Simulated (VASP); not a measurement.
**NbRu: single point with PBEsol**

The system is NbRu.

```
Nb Ru
1.0
     3.00000   -0.15000    0.00000
    -0.15000    3.00000    0.00000
     0.00000    0.00000    3.38000
Nb Ru
1 1
Direct
  0.00000 0.00000 0.00000
  0.50000 0.50000 0.50000
```

This cell differs from its parent crystal: strain -0.1000 x Voigt [0, 0, 0, 0, 0, 1].

```yaml
Program: VASP 6.6.1
Task: single point
Functional: PBEsol
Potentials_or_basis: VASP PAW PBE potentials, release 64 (Nb_sv, Ru_pv)
Cutoff: 520 eV
k_mesh: 16 × 16 × 14
Occupations: gaussian, width 0.15 eV
Spin: no spin polarisation
Dipole_correction: no
Further_INCAR_settings: ALGO = Fast; EDIFF = 1e-07; NBANDS = 20
```

| Property | Result |
| --- | --- |
| Pressure | 6.0 GPa |

Stress tensor (GPa, compression positive):
```
5.66 6.19 0.00
6.19 5.66 0.00
0.00 0.00 6.75
```

Levels at points of the mesh, in eV from the Fermi level:
| k point | band 10 | band 11 | band 12 | band 13 | band 14 | band 15 | band 16 | band 17 |
| --- | --- | --- | --- | --- | --- | --- | --- | --- |
| (0.00, 0.00, 0.00) | -5.64 | -3.05 | -1.74 | -1.59 | 0.30 | 1.93 | 3.32 | 3.77 |
| (0.50, 0.00, 0.00) | -3.55 | -2.51 | -2.20 | -1.77 | -1.14 | -0.93 | 0.40 | 1.93 |
| (0.50, 0.50, 0.00) | -4.87 | -4.57 | 0.41 | 1.27 | 1.28 | 3.06 | 3.07 | 3.96 |
| (0.00, 0.00, 0.50) | -3.94 | -2.61 | -1.65 | -1.64 | -0.74 | 0.18 | 0.53 | 0.70 |
| (0.50, 0.00, 0.50) | -3.46 | -3.46 | -0.91 | 0.82 | 0.84 | 1.14 | 1.34 | 3.55 |
| (0.50, 0.50, 0.50) | -3.30 | -2.93 | -2.91 | -2.17 | -0.30 | 0.50 | 3.16 | 4.38 |

It took 4.2 min on 1 thread of Intel(R) Xeon(R) 6975P-C (Granite Rapids), with other jobs on the host, peak memory 0.44 GiB.

Caveat: the cell differs from its parent crystal (strain -0.1000 x Voigt [0, 0, 0, 0, 0, 1]); the PAW data sets were made with another functional, which shifts forces and pressure a little.
